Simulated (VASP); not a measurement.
# Li2Pd (P6/mmm) in VASP: notebook, part 2 of 2

VASP 6.6.1.

**3. Relaxation of cell and atoms, r2SCAN, target pressure -2 GPa, at which the enthalpy is minimised**

This run uses another cell than the first one, of 14.02 Å³/atom.

File POSCAR:

```
Li2Pd
1.0
    4.2220000000      0.0000000000      0.0000000000
   -2.1110000000      3.6563592548      0.0000000000
    0.0000000000      0.0000000000      2.7240000000
Li Pd
2 1
Direct
    0.3333330000      0.6666670000      0.5000000000
    0.6666670000      0.3333330000      0.5000000000
    0.0000000000      0.0000000000      0.0000000000
```

File INCAR.step1:

```
PREC     = Accurate       # precision mode
ENCUT    = 830            # plane-wave cutoff, eV
ISMEAR   = -1             # smearing method
SIGMA    = 0.15           # smearing width, eV
LREAL    = F              # projectors in reciprocal space
LASPH    = T              # aspherical terms in the spheres
NELM     = 120            # most SCF steps
GGA      = PE             # functional
ALGO     = Normal         # electronic algorithm
EDIFF    = 1E-5           # SCF threshold, eV
LWAVE    = T              # write WAVECAR
LCHARG   = F              # write CHGCAR
GGA_COMPAT= F            
IBRION   = 2              # ionic algorithm
ISIF     = 3              # what is computed and relaxed
EDIFFG   = -0.005         # ionic threshold
NELMIN   = 4            
NSW      = 100            # ionic steps
```

File INCAR.step2:

```
PREC     = Accurate       # precision mode
ENCUT    = 830            # plane-wave cutoff, eV
EDIFF    = 1E-7           # SCF threshold, eV
ISMEAR   = -1             # smearing method
SIGMA    = 0.15           # smearing width, eV
LREAL    = F              # projectors in reciprocal space
LASPH    = T              # aspherical terms in the spheres
NELM     = 120            # most SCF steps
ALGO     = Normal         # electronic algorithm
ISIF     = 3              # what is computed and relaxed
LWAVE    = F              # write WAVECAR
LCHARG   = F              # write CHGCAR
METAGGA  = R2SCAN         # meta-GGA
LMIXTAU  = T            
IBRION   = 2              # ionic algorithm
NSW      = 80             # ionic steps
EDIFFG   = -0.01          # ionic threshold
PSTRESS  = -20.0        
ISTART   = 1            
GGA_COMPAT= F            
NELMIN   = 4
```

File KPOINTS:

```
regular mesh
0
Gamma
  7 7 9
```

Potentials or basis: VASP PAW PBE potentials, release 64 (Li_sv, Pd).

The run is started by

```bash
cat potpaw_PBE.64/Li_sv/POTCAR potpaw_PBE.64/Pd/POTCAR > POTCAR
cp INCAR.step1 INCAR
mpirun -np 1 vasp_std > vasp.out
cp INCAR.step2 INCAR
mpirun -np 1 vasp_std > vasp.out
```

OUTCAR:

```text
PREC = Accurate
   ENCUT = 830
   EDIFF = 1E-7
   ISMEAR = -1
   LREAL = F
   LASPH = T
   NELM = 120
   ISIF = 3
   METAGGA = R2SCAN
   IBRION = 2
   NSW = 80
   EDIFFG = -0.01
   PSTRESS = -20.0
   ISTART = 1
   NELMIN = 4

 ion  position               nearest neighbor table
   1  0.333  0.667  0.500-   2 2.44   2 2.44   2 2.44   3 2.79   3 2.79   3 2.79   3 2.79   3 2.79
                             3 2.79
   2  0.667  0.333  0.500-   1 2.44   1 2.44   1 2.44   3 2.79   3 2.79   3 2.79   3 2.79   3 2.79
                             3 2.79
   3  0.000  0.000  0.000-   1 2.79   2 2.79   1 2.79   2 2.79   2 2.79   2 2.79   1 2.79   1 2.79
                             2 2.79   2 2.79   1 2.79   1 2.79

  LATTYP: Found a hexagonal cell.
 ALAT       =     4.2220000000
 C/A-ratio  =     0.6451918522

  Lattice vectors:

 A1 = (   4.2220000000,   0.0000000000,   0.0000000000)
 A2 = (  -2.1110000000,   3.6563592548,   0.0000000000)
 A3 = (   0.0000000000,   0.0000000000,   2.7240000000)

Analysis of symmetry for initial positions (statically):
=====================================================================
 Subroutine PRICEL returns:
 Original cell was already a primitive cell.

 Routine SETGRP: Setting up the symmetry group for a
 hexagonal supercell.

 Subroutine GETGRP returns: Found 24 space group operations
 (whereof 24 operations were pure point group operations)
 out of a pool of 24 trial point group operations.

The static configuration has the point symmetry D_6h.

Analysis of symmetry for dynamics (positions and initial velocities):
=====================================================================
 Subroutine PRICEL returns:
 Original cell was already a primitive cell.

 Routine SETGRP: Setting up the symmetry group for a
 hexagonal supercell.

 Subroutine GETGRP returns: Found 24 space group operations
[... 139 lines left out ...]
  volume of cell :       42.05
 maximum number of plane-waves:      2304
 NGX is ok and might be reduce to    40
   NGX = 19   NGY = 19   NGZ = 13

--------------------------------------- Ionic step        1  -------------------------------------------

 number of electron      15.9999998 magnetization

 Free energy of the ion-electron system (eV)
  ---------------------------------------------------
  ext. energy  EPLUGINS =         0.00000000
  ---------------------------------------------------
  free energy    TOTEN  =       -28.82481429 eV

  energy without entropy =      -28.77263017  energy(sigma->0) =      -28.79872223

------------------------ aborting loop because EDIFF is reached ----------------------------------------

  FORCE on cell =-STRESS in cart. coord.  units (eV):
  Direction    XX          YY          ZZ          XY          YZ          ZX
  --------------------------------------------------------------------------------------
  -------------------------------------------------------------------------------------
  Total        0.0179548      0.0179548     -0.9858270      0.0000000      0.0000000     -0.0000000
  in kB        0.6840952      0.6840952    -37.5609956      0.0000000      0.0000000     -0.0000000
  external PRESSURE =       7.9357316 kB  Pullay stress =     -20.0000000 kB
[... 143 lines left out ...]
--------------------------------------- Ionic step        5  -------------------------------------------

 number of electron      15.9999995 magnetization

 Free energy of the ion-electron system (eV)
  ---------------------------------------------------
  ext. energy  EPLUGINS =         0.00000000
  ---------------------------------------------------
  free energy    TOTEN  =       -28.82906037 eV

  energy without entropy =      -28.78343614  energy(sigma->0) =      -28.80624825

 E-fermi :   4.4091     XC(G=0): -10.4275

 val. band max:        4.3533301207   @ k =   0.4286   0.1429   0.2222
 cond. band min:       4.4224355779   @ k =   0.2857   0.1429   0.1111
 fundamental gap:      0.0691054572
 Fermi energy:         4.4091181733

 k-point     1 :       0.0000    0.0000    0.0000
  band No.  band energies     occupation
      1     -43.2273      2.00000
      2     -43.1491      2.00000
      3      -1.0843      2.00000
      4       0.4350      2.00000
      5       1.2485      2.00000
      6       1.2485      2.00000
      7       3.2563      1.99908
      8       3.2563      1.99908
      9       8.3630      0.00000
     10       8.3630      0.00000
     11      10.0514      0.00000
     12      10.0515      0.00000
[... 331 lines left out ...]
 k-point    24 :       0.2857    0.2857    0.2222
  band No.  band energies     occupation
      1     -43.1846      2.00000
      2     -43.1706      2.00000
      3       1.3257      2.00000
      4       1.4234      2.00000
      5       1.4993      2.00000
      6       1.9766      2.00000
      7       2.0143      2.00000
      8       2.5122      1.99999
      9       4.8573      0.09597
     10       5.6795      0.00042
     11      13.4543      0.00000
     12      14.0719      0.00000

 [... further k-points ...]

------------------------ aborting loop because EDIFF is reached ----------------------------------------

  FORCE on cell =-STRESS in cart. coord.  units (eV):
  Direction    XX          YY          ZZ          XY          YZ          ZX
  --------------------------------------------------------------------------------------
  -------------------------------------------------------------------------------------
  Total       -0.5244491     -0.5244491     -0.5281404      0.0000000      0.0000000      0.0000000
  in kB      -19.5373138    -19.5373138    -19.6748275      0.0000000      0.0000000      0.0000000
  external PRESSURE =       0.4168483 kB  Pullay stress =     -20.0000000 kB
[... 22 lines left out ...]
  energy  without entropy=      -28.7834361395  energy(sigma->0) =      -28.80624825

  enthalpy is  TOTEN    =       -29.3659295743 eV   P V=       -0.5368692039

 reached required accuracy - stopping structural energy minimisation
```

OSZICAR.step1:

```text
N       E                     dE             d eps       ncg     rms          rms(c)
DAV:   1     0.954505284602E+02    0.95451E+02   -0.96206E+03   960   0.191E+03
DAV:   2    -0.197929848127E+01   -0.97430E+02   -0.89257E+02  1016   0.338E+02
DAV:   3    -0.103347579061E+02   -0.83555E+01   -0.82301E+01  1836   0.663E+01
[... 37 lines left out ...]
DAV:   1    -0.102117681904E+02   -0.38576E-02   -0.40383E-02   968   0.227E+00    0.424E-01
DAV:   2    -0.102092305932E+02    0.25376E-02   -0.25840E-02  1048   0.169E+00    0.249E-01
DAV:   3    -0.102081044231E+02    0.11262E-02   -0.33095E-03  1044   0.625E-01    0.649E-02
DAV:   4    -0.102080645397E+02    0.39883E-04   -0.18556E-04  1452   0.856E-02    0.138E-02
DAV:   5    -0.102080643869E+02    0.15289E-06   -0.28408E-05   920   0.449E-02
   6 F= -.10208064E+02 E0= -.10182596E+02  d E =-.154836E-03
```

Run time: 10 min. Hardware: 1 thread of Oxide Virtual Turin-like, shared host; peak memory 0.21 GiB.

Results:

| Quantity | Value |
| --- | --- |
| Free energy | -28.8291 eV |
| Relaxed volume | 14.34 Å³/atom |
| Relaxed cell | a = 4.307 Å, b = 4.307 Å, c = 2.678 Å, α = 90.00°, β = 90.00°, γ = 120.00° |
| Space group after relaxing (to 0.1 Å) | P6/mmm (No. 191) |
| Energy change on relaxing (the run minimises the enthalpy) | -1.4 meV/atom |
| Ionic steps | 5 |
| Pressure after relaxing | -2.0 GPa |
| Band gap on the k mesh | zero (bands 8 and 9 overlap by 2.21 eV) |

Step by step:
```tsv
step	energy change (eV)	largest force (eV/Å)	pressure (GPa)	volume (Å³)
1	0.0000	0.0000	-1.21	42.05
2	-0.0054	0.0000	-1.59	42.47
3	-0.0057	0.0000	-1.85	42.82
4	0.0062	0.0000	-2.23	43.51
5	-0.0042	0.0000	-1.96	43.01
```

Final structure:
```yaml
crystal:
  lattice:
    - [4.30655, 0.00000, 0.00000]
    - [-2.15327, 3.72958, 0.00000]
    - [0.00000, 0.00000, 2.67769]
  atoms:
    - { symbol: Li, position: [0.33333, 0.66667, 0.50000] }
    - { symbol: Li, position: [0.66667, 0.33333, 0.50000] }
    - { symbol: Pd, position: [0.00000, 0.00000, 0.00000] }
```

Levels at points of the mesh, in eV from the Fermi level:
```tsv
k point	band 4	band 5	band 6	band 7	band 8	band 9	band 10	band 11	band 12
(0.00, 0.00, 0.00)	-3.97	-3.16	-3.16	-1.15	-1.15	3.95	3.95	5.64	5.64
```

Caveat: the cell is relaxed towards a set pressure, so the run minimises the enthalpy, not the energy; the PAW data sets were made with another functional, which shifts forces and pressure a little.

**4. Relaxation of cell and atoms, r2SCAN**

This run uses another cell than the first one, of 14.02 Å³/atom.

POSCAR is that of step 3.

File INCAR.step1:

```
SYSTEM = Li2Pd
ALGO = Normal
EDIFF = 1E-5
EDIFFG = -0.005
ENCUT = 830
GGA = PE
GGA_COMPAT = .False.
IBRION = 2
ISIF = 3
ISMEAR = -1
LASPH = .True.
LCHARG = .False.
LREAL = .False.
LWAVE = .True.
NELM = 120
NELMIN = 4
NSW = 100
PREC = Accurate
SIGMA = 0.15
```

File INCAR.step2:

```
SYSTEM = Li2Pd
ALGO = Normal
EDIFF = 1E-7
EDIFFG = -0.01
ENCUT = 830
GGA_COMPAT = .False.
IBRION = 2
ISIF = 3
ISMEAR = -1
ISTART = 1
LASPH = .True.
LCHARG = .False.
LMIXTAU = .True.
LREAL = .False.
LWAVE = .False.
METAGGA = R2SCAN
NELM = 120
NELMIN = 4
NSW = 80
PREC = Accurate
SIGMA = 0.15
```

File KPOINTS:

```
k-points
0
Gamma
  7 7 9
  0 0 0
```

The run is started by

```bash
cat potpaw_PBE.64/Li_sv/POTCAR potpaw_PBE.64/Pd/POTCAR > POTCAR
cp INCAR.step1 INCAR
mpirun -np 1 vasp_std > vasp.out
cp INCAR.step2 INCAR
mpirun -np 1 vasp_std > vasp.out
```

Wall time 17 min (1 thread of Oxide Virtual Turin-like, shared host); peak memory 0.21 GiB.

The run converged. Its results:

| Item | Value |
| --- | --- |
| Free energy | -28.8379 eV |
| Relaxed volume | 13.80 Å³/atom |
| Relaxed cell | a = 4.244 Å, b = 4.244 Å, c = 2.655 Å, α = 90.00°, β = 90.00°, γ = 120.00° |
| Space group after relaxing (to 0.1 Å) | P6/mmm (No. 191) |
| Energy gained by relaxing | 4.3 meV/atom |
| Ionic steps | 9 |
| Pressure after relaxing | 0.1 GPa |
| Band gap on the k mesh | zero (bands 8 and 9 overlap by 2.24 eV) |

Stress tensor (GPa, compression positive):
```
0.03 0.00 0.00
0.00 0.03 0.00
0.00 0.00 0.10
```

Step by step:
```tsv
step	energy change (eV)	largest force (eV/Å)	pressure (GPa)	volume (Å³)
1	0.0000	0.0000	-1.21	42.05
2	-0.0108	0.0000	-0.19	41.41
3	-0.0119	0.0000	0.63	41.00
4	-0.0121	0.0000	0.38	41.10
5	-0.0120	0.0000	0.46	41.08
6	-0.0129	0.0000	0.22	41.29
7	-0.0129	0.0000	0.17	41.33
8	-0.0130	0.0000	0.06	41.41
9	-0.0130	0.0000	0.05	41.41
```

Final structure:
```
Li Pd
1.0
     4.24351    0.00000    0.00000
    -2.12175    3.67498    0.00000
     0.00000    0.00000    2.65526
Li Pd
2 1
Direct
  0.33333 0.66667 0.50000
  0.66667 0.33333 0.50000
  0.00000 0.00000 0.00000
```

Levels at points of the mesh, in eV from the Fermi level:
| k point | band 5 | band 6 | band 7 | band 8 | band 9 | band 10 | band 11 | band 12 |
| --- | --- | --- | --- | --- | --- | --- | --- | --- |
| (0.00, 0.00, 0.00) | -3.30 | -3.30 | -1.20 | -1.20 | 4.05 | 4.05 | 5.82 | 5.82 |

Caveat: the PAW data sets were made with another functional, which shifts forces and pressure a little.

**5. Summary**

| task | cell | gap on the mesh (eV) | pressure (GPa) |
| --- | --- | --- | --- |
| single point | a = 4.323, b = 4.323, c = 2.680 Å, angles 90.0, 90.0, 120.0°, 3 atoms | none | -2.2 |
| relaxation of cell and atoms | relaxed to -2 GPa from a = 4.222, b = 4.222, c = 2.724 Å, angles 90.0, 90.0, 120.0°, 3 atoms | none | -2.0 |
| relaxation of cell and atoms | relaxed from a = 4.222, b = 4.222, c = 2.724 Å, angles 90.0, 90.0, 120.0°, 3 atoms | none | 0.1 |

Alike in all rows: level r2SCAN; potentials or basis VASP PAW PBE potentials, release 64 (Li_sv, Pd); no spin polarisation; k mesh 7 × 7 × 9; cutoff (eV) 830; smearing fermi-dirac 0.15 eV.

Caveats: the PAW data sets were made with another functional, which shifts forces and pressure a little; the cell is relaxed towards a set pressure, so the run minimises the enthalpy, not the energy (at least some runs).

Absolute energies hang on the potentials; compare differences alone.

The gap in the log of VASP goes by the Fermi energy; the results here count the filled bands.